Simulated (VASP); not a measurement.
# IrPt3 (P1) in VASP: single point with PBEsol

Aim: the single point of IrPt3 with PBEsol.

All numbers are computed with VASP 6.6.1; they aren't measurements. Logs are shortened: lines on timing, memory, paths and dates and some standing lists are left out, and cuts for length are marked.

## Step 1: The cell of the first run

The typed cell holds 4 atoms: a = 3.951 Å, b = 3.951 Å, c = 3.951 Å, α = 90.00°, β = 90.00°, γ = 90.00°.

## Step 2: Single point, PBEsol (atoms moved at random)

INCAR

```
SYSTEM = IrPt3
ALGO     = Fast           ! electronic algorithm
EDIFF    = 1E-6           ! SCF threshold, eV
ENCUT    = 520            ! plane-wave cutoff, eV
GGA      = PS             ! functional
ISIF     = 2              ! what is computed and relaxed
ISMEAR   = -1             ! smearing method
LASPH    = .TRUE.         ! aspherical terms in the spheres
LCHARG   = .TRUE.         ! write CHGCAR
LELF     = .TRUE.         ! ELF
LREAL    = .FALSE.        ! projectors in reciprocal space
LVHAR    = .TRUE.       
LWAVE    = .FALSE.        ! write WAVECAR
NBANDS   = 28             ! bands
NELM     = 60             ! most SCF steps
PREC     = Accurate       ! precision mode
SIGMA    = 0.05           ! smearing width, eV
```

KPOINTS

```
k-points
0
G
  7 7 7
  0 0 0
```

POSCAR

```
IrPt3
1.0
    3.9512530000      0.0000000000      0.0000000000
    0.0000000000      3.9512530000      0.0000000000
    0.0000000000      0.0000000000      3.9512530000
Pt Ir
3 1
Direct
    0.5092650000      0.5010750000     -0.0035510000
    0.5052120000     -0.0003240000      0.5052250000
   -0.0066420000      0.5149270000      0.4868020000
    0.0117000000     -0.0020510000      0.0065820000
```

Potentials or basis: VASP PAW PBE potentials, release 64 (Pt, Ir).

Run with:

```bash
$ cat potpaw_PBE.64/Pt/POTCAR potpaw_PBE.64/Ir/POTCAR > POTCAR
$ mpirun -np 1 vasp_std > vasp.out
```

OUTCAR:

```text
SYSTEM = IrPt3
   EDIFF = 1E-6
   ENCUT = 520
   GGA = PS
   ISIF = 2
   ISMEAR = -1
   LASPH = .TRUE.
   LREAL = .FALSE.
   NELM = 60
   PREC = Accurate

 ion  position               nearest neighbor table
   1  0.509  0.501  0.996-   3 2.72   2 2.77   2 2.77   3 2.78   4 2.78   4 2.79   4 2.80   4 2.81
                             3 2.81   2 2.81   2 2.82   3 2.87
   2  0.505  1.000  0.505-   3 2.72   1 2.77   4 2.77   1 2.77   4 2.78   3 2.79   3 2.81   4 2.81
                             1 2.81   4 2.82   1 2.82   3 2.87
   3  0.993  0.515  0.487-   4 2.69   2 2.72   1 2.72   1 2.78   2 2.79   4 2.79   4 2.80   2 2.81
                             1 2.81   1 2.87   2 2.87   4 2.90
   4  0.012  0.998  0.007-   3 2.69   2 2.77   1 2.78   2 2.78   3 2.79   1 2.79   1 2.80   3 2.80
                             2 2.81   1 2.81   2 2.82   3 2.90

  LATTYP: Found a simple cubic cell.
 ALAT       =     3.9512530000

  Lattice vectors:

 A1 = (   3.9512530000,   0.0000000000,   0.0000000000)
 A2 = (   0.0000000000,   3.9512530000,   0.0000000000)
 A3 = (   0.0000000000,   0.0000000000,   3.9512530000)

Analysis of symmetry for initial positions (statically):
=====================================================================
 Subroutine PRICEL returns:
 Original cell was already a primitive cell.

 Routine SETGRP: Setting up the symmetry group for a
 simple cubic supercell.

 Subroutine GETGRP returns: Found  1 space group operations
 (whereof  1 operations were pure point group operations)
 out of a pool of 48 trial point group operations.

The static configuration has the point symmetry C_1 .

Analysis of symmetry for dynamics (positions and initial velocities):
=====================================================================
 Subroutine PRICEL returns:
 Original cell was already a primitive cell.

 Routine SETGRP: Setting up the symmetry group for a
 simple cubic supercell.

 Subroutine GETGRP returns: Found  1 space group operations
 (whereof  1 operations were pure point group operations)
 out of a pool of 48 trial point group operations.

The dynamic configuration has the point symmetry C_1 .

 Subroutine INISYM returns: Found  1 space group operations
 (whereof  1 operations are pure point group operations),
 and found     1 'primitive' translations

----------------------------------------------------------------------------------------

                                     Primitive cell

  volume of cell :      61.6885

  direct lattice vectors                    reciprocal lattice vectors
     3.951253000  0.000000000  0.000000000     0.253084275  0.000000000  0.000000000
     0.000000000  3.951253000  0.000000000     0.000000000  0.253084275  0.000000000
     0.000000000  0.000000000  3.951253000     0.000000000  0.000000000  0.253084275

  length of vectors
     3.951253000  3.951253000  3.951253000     0.253084275  0.253084275  0.253084275

  position of ions in fractional coordinates (direct lattice)
     0.509265000  0.501075000  0.996449000
     0.505212000  0.999676000  0.505225000
     0.993358000  0.514927000  0.486802000
     0.011700000  0.997949000  0.006582000

  ion indices of the primitive-cell ions
   primitive index   ion index
                 1           1
                 2           2
                 3           3
                 4           4

----------------------------------------------------------------------------------------

 KPOINTS: k-points

Automatic generation of k-mesh.
 Grid dimensions read from file:
 generate k-points for:    7    7    7

 Generating k-lattice:

  Cartesian coordinates                     Fractional coordinates (reciprocal lattice)
     0.036154896  0.000000000  0.000000000     0.142857143  0.000000000  0.000000000
     0.000000000  0.036154896  0.000000000     0.000000000  0.142857143  0.000000000
     0.000000000  0.000000000  0.036154896     0.000000000  0.000000000  0.142857143

  Length of vectors
     0.036154896  0.036154896  0.036154896

  Shift w.r.t. Gamma in fractional coordinates (k-lattice)
     0.000000000  0.000000000  0.000000000

 Subroutine IBZKPT returns following result:
 ===========================================

 Found    172 irreducible k-points:

 Following reciprocal coordinates:
            Coordinates               Weight
  0.000000  0.000000  0.000000      1.000000
  0.142857  0.000000  0.000000      2.000000
  0.000000  0.142857  0.000000      2.000000
  0.000000  0.000000  0.142857      2.000000
  0.285714  0.000000  0.000000      2.000000
  0.000000  0.285714  0.000000      2.000000
[... 16 lines left out ...]
  0.000000 -0.285714  0.142857      2.000000
 -0.142857  0.000000  0.285714      2.000000
 [... further k-points ...]
   k-points           NKPTS =    172   k-points in BZ     NKDIM =    172   number of bands    NBANDS=     28
   number of dos      NEDOS =    301   number of ions     NIONS =      4
   total plane-waves  NPLWV =  27000
   dimension x,y,z NGX =    30 NGY =   30 NGZ =   30
   dimension x,y,z NGXF=    60 NGYF=   60 NGZF=   60
   ions per type =               3   1
   NGX,Y,Z   is equivalent  to a cutoff of  12.62, 12.62, 12.62 a.u.
   NGXF,Y,Z  is equivalent  to a cutoff of  25.24, 25.24, 25.24 a.u.
 SYSTEM =  IrPt3
   PREC   = accura    normal or accurate (medium, high low for compatibility)
   ISTART =      0    job   : 0-new  1-cont  2-samecut
   ICHARG =      2    charge: 1-file 2-atom 10-const
   ISPIN  =      1    spin polarized calculation?
   LNONCOLLINEAR =      F non collinear calculations
   LSORBIT =      F    spin-orbit coupling
   LASPH  =      T    aspherical Exc in radial PAW
   ENCUT  =  520.0 eV  38.22 Ry    6.18 a.u.   7.35  7.35  7.35*2*pi/ulx,y,z
   NELM   =     60;   NELMIN=  2; NELMDL= -5     # of ELM steps
   EDIFF  = 0.1E-05   stopping-criterion for ELM
   LREAL  =      F    real-space projection
   EDIFFG = 0.1E-04   stopping-criterion for IOM
   NSW    =      0    number of steps for IOM
   IBRION =     -1    ionic relax: 0-MD 1-quasi-New 2-CG
   NFREE  =      0    steps in history (QN), initial steepest desc. (CG)
   ISIF   =      2    stress and relaxation
   ISYM   =      2    0-nonsym 1-usesym 2-fastsym
   POTIM  = 0.5000    time-step for ionic-motion
   TEBEG  =    0.0;   TEEND  =   0.0 temperature during run
   PSTRESS=    0.0 pullay stress
   NELECT =      39.0000    total number of electrons
   NUPDOWN=      -1.0000    fix difference up-down
   EMIN   =  10.00;   EMAX   =-10.00  energy-range for DOS
   EFERMI =   0.00;   METHOD = LEGACY
   ISMEAR =    -1;   SIGMA  =   0.05  broadening in eV -4-tet -1-fermi 0-gaus
   EFERMI_NEDOS =   21; number of points for ismear=-14 and -15
   IALGO  =     68    algorithm
   IMIX   =      4    mixing-type and parameters
     AMIX     =   0.40;   BMIX     =  1.00
     AMIX_MAG =   1.60;   BMIX_MAG =  1.00
  volume/ion in A,a.u.               =      15.42       104.07
  Fermi-wavevector in a.u.,A,eV,Ry     =   1.405060  2.655178 26.860534  1.974194
  Thomas-Fermi vector in A             =   2.527559
   LORBIT       =      0    0 simple, 1 ext, 2 COOP (PROOUT), +10 PAW based schemes
   GGA     = PS    functional components
   LHFCALC =     F    Hartree Fock is set to
   AEXX    =    0.0000 exact exchange contribution
   IVDW    =     0    specifies the selected vdW correction
   LEPSILON=     F    determine dielectric tensor
   LRPA    =     F    only Hartree local field effects (RPA)
 non-spin polarized calculation
 RMM-DIIS sequential band-by-band and
  energy-cutoff  :      520.00
  volume of cell :       61.69
 maximum number of plane-waves:      1677
 NGX is ok and might be reduce to    30
   NGX = 15   NGY = 15   NGZ = 15

 number of electron      39.0000002 magnetization

 Free energy of the ion-electron system (eV)
  ---------------------------------------------------
  ext. energy  EPLUGINS =         0.00000000
  ---------------------------------------------------
  free energy    TOTEN  =       -30.27014386 eV

  energy without entropy =      -30.20291832  energy(sigma->0) =      -30.23653109

 E-fermi :  10.2408     XC(G=0): -13.5201

 val. band max:       10.2400895460   @ k =   0.4286   0.1429   0.0000
 cond. band min:      10.2410531388   @ k =   0.4286  -0.1429   0.0000
 fundamental gap:      0.0009635928
 Fermi energy:        10.2408362438

 k-point     1 :       0.0000    0.0000    0.0000
  band No.  band energies     occupation
      1       0.0984      2.00000
      2       3.2273      2.00000
      3       3.3272      2.00000
      4       3.3369      2.00000
      5       3.7450      2.00000
      6       3.7600      2.00000
[... 20 lines left out ...]
     27      19.1735      0.00000
     28      21.4014      0.00000

 k-point     2 :       0.1429    0.0000    0.0000
  band No.  band energies     occupation
      1       0.3680      2.00000
      2       3.3636      2.00000
      3       3.4867      2.00000
      4       3.5289      2.00000
      5       3.8505      2.00000
      6       3.9296      2.00000
[... 20 lines left out ...]
     27      20.5890      0.00000
     28      21.2628      0.00000

 k-point     3 :       0.0000    0.1429    0.0000
  band No.  band energies     occupation
      1       0.3679      2.00000
      2       3.3655      2.00000
      3       3.4741      2.00000
      4       3.5339      2.00000
      5       3.8574      2.00000
      6       3.9288      2.00000
[... 20 lines left out ...]
     27      20.5937      0.00000
     28      21.2564      0.00000

 k-point     4 :       0.0000    0.0000    0.1429
  band No.  band energies     occupation
      1       0.3681      2.00000
      2       3.3672      2.00000
      3       3.4745      2.00000
      4       3.5344      2.00000
      5       3.8612      2.00000
      6       3.9270      2.00000
[... 578 lines left out ...]
     27      20.3280      0.00000
     28      21.1403      0.00000

 k-point    23 :       0.0000   -0.2857    0.1429
  band No.  band energies     occupation
      1       1.3740      2.00000
      2       3.7561      2.00000
      3       4.0200      2.00000
      4       4.1677      2.00000
      5       4.3122      2.00000
      6       4.5103      2.00000
[... 20 lines left out ...]
     27      20.3710      0.00000
     28      21.1438      0.00000

 k-point    24 :      -0.1429    0.0000    0.2857
  band No.  band energies     occupation
      1       1.3747      2.00000
      2       3.7564      2.00000
      3       4.0220      2.00000
      4       4.1656      2.00000
      5       4.3129      2.00000
      6       4.5160      2.00000
[... 20 lines left out ...]
     27      20.3417      0.00000
     28      21.1241      0.00000

 [... further k-points ...]

------------------------ aborting loop because EDIFF is reached ----------------------------------------

  FORCE on cell =-STRESS in cart. coord.  units (eV):
  Direction    XX          YY          ZZ          XY          YZ          ZX
  --------------------------------------------------------------------------------------
  -------------------------------------------------------------------------------------
  Total       -4.3069199     -4.2250968     -4.1987450     -0.0637209     -0.1545519      0.0516508
  in kB     -111.8594973   -109.7343829   -109.0499747     -1.6549621     -4.0140283      1.3414773
  external PRESSURE =    -110.2146183 kB  Pullay stress =       0.0000000 kB

 VOLUME and BASIS-vectors are now :
 -----------------------------------------------------------------------------
  energy-cutoff  :      520.00
  volume of cell :       61.69
      direct lattice vectors                 reciprocal lattice vectors
     3.951253000  0.000000000  0.000000000     0.253084275  0.000000000  0.000000000
     0.000000000  3.951253000  0.000000000     0.000000000  0.253084275  0.000000000
     0.000000000  0.000000000  3.951253000     0.000000000  0.000000000  0.253084275

 POSITION                                       TOTAL-FORCE (eV/Angst)
 -----------------------------------------------------------------------------------
      2.01223      1.97987      3.93722        -0.333465     -0.104574     -0.023448
      1.99622      3.94997      1.99627        -0.166849      0.399461     -0.166564
      3.92501      2.03461      1.92348         0.663309     -0.685767      0.601907
      0.04623      3.94315      0.02601        -0.162995      0.390880     -0.411895
 -----------------------------------------------------------------------------------
    total drift:                                0.000042      0.000005     -0.000006

  FREE ENERGIE OF THE ION-ELECTRON SYSTEM (eV)
  ---------------------------------------------------
  free  energy   TOTEN  =       -30.2701438590 eV

  energy  without entropy=      -30.2029183184  energy(sigma->0) =      -30.23653109
```

Run time: 2 min. Hardware: 1 thread of Intel Xeon 6975P-C (Granite Rapids), shared host; peak memory 0.36 GiB.

What came out:

```
Free energy   : -30.2701 eV
Pressure      : -11.0 GPa
Largest force : 1.128 eV/Å
```

Forces on the atoms (eV/Å):
```
Pt  -0.333 -0.105 -0.023
Pt  -0.167  0.399 -0.167
Pt   0.663 -0.686  0.602
Ir  -0.163  0.391 -0.412
```

Stress tensor (GPa, compression positive):
```
-11.19  -0.17   0.13
 -0.17 -10.97  -0.40
  0.13  -0.40 -10.90
```

Levels at points of the mesh, in eV from the Fermi level:
| k point | band 18 | band 19 | band 20 | band 21 | band 22 | band 23 |
| --- | --- | --- | --- | --- | --- | --- |
| (0.00, 0.00, 0.00) | 0.34 | 0.94 | 0.98 | 0.99 | 1.71 | 1.76 |

Caveat: the cell differs from its parent crystal (atoms moved at random); the PAW data sets were made with another functional, which shifts forces and pressure a little; spin-orbit coupling is left out, which moves the levels of the heavy elements.
